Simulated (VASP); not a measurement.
```cif
data_HgS
_chemical_formula_sum 'Hg1 S1'
_space_group_name_H-M_alt 'P 1'
_space_group_IT_number 1
_cell_length_a 4.19055
_cell_length_b 4.19055
_cell_length_c 4.19055
_cell_angle_alpha 60.000
_cell_angle_beta 60.000
_cell_angle_gamma 60.000
loop_
_space_group_symop_operation_xyz
  'x, y, z'
loop_
_atom_site_label
_atom_site_type_symbol
_atom_site_fract_x
_atom_site_fract_y
_atom_site_fract_z
_atom_site_occupancy
Hg1 Hg 0.00000 0.00000 0.00000 1
S1 S 0.25000 0.25000 0.25000 1
```

Calculation: PBE GGA with D4 dispersion, VASP's PBE PAW potentials (set 64) (plane waves; VASP). Run with 520 eV cut-off, 11×11×11 Γ-centred mesh, first-order Methfessel-Paxton smearing of 0.10 eV, potentials Hg S.

Problem. Give the energy at these volumes per atom, relative to the lowest: 24.45, 25.23, 26.01, 26.79, 27.57 Å³.

Solution. 18.8, 4.4, 0.0, 3.8, 14.6 meV/atom. A third-order Birch-Murnaghan fit gives B0 = 56.4 GPa and B0′ = 5.0.

Measured: a 5.841 Å at 295 K (computed value off by +1.5 %), as given by Cardona et al., (2009), arXiv:0908.2634. The calculation is for a static lattice, while the measured a holds thermal and zero-point effects, which are part of the difference.

The compound is HgS in the zinc blende structure, metacinnabar; cinnabar is the stable form. It was relaxed first.
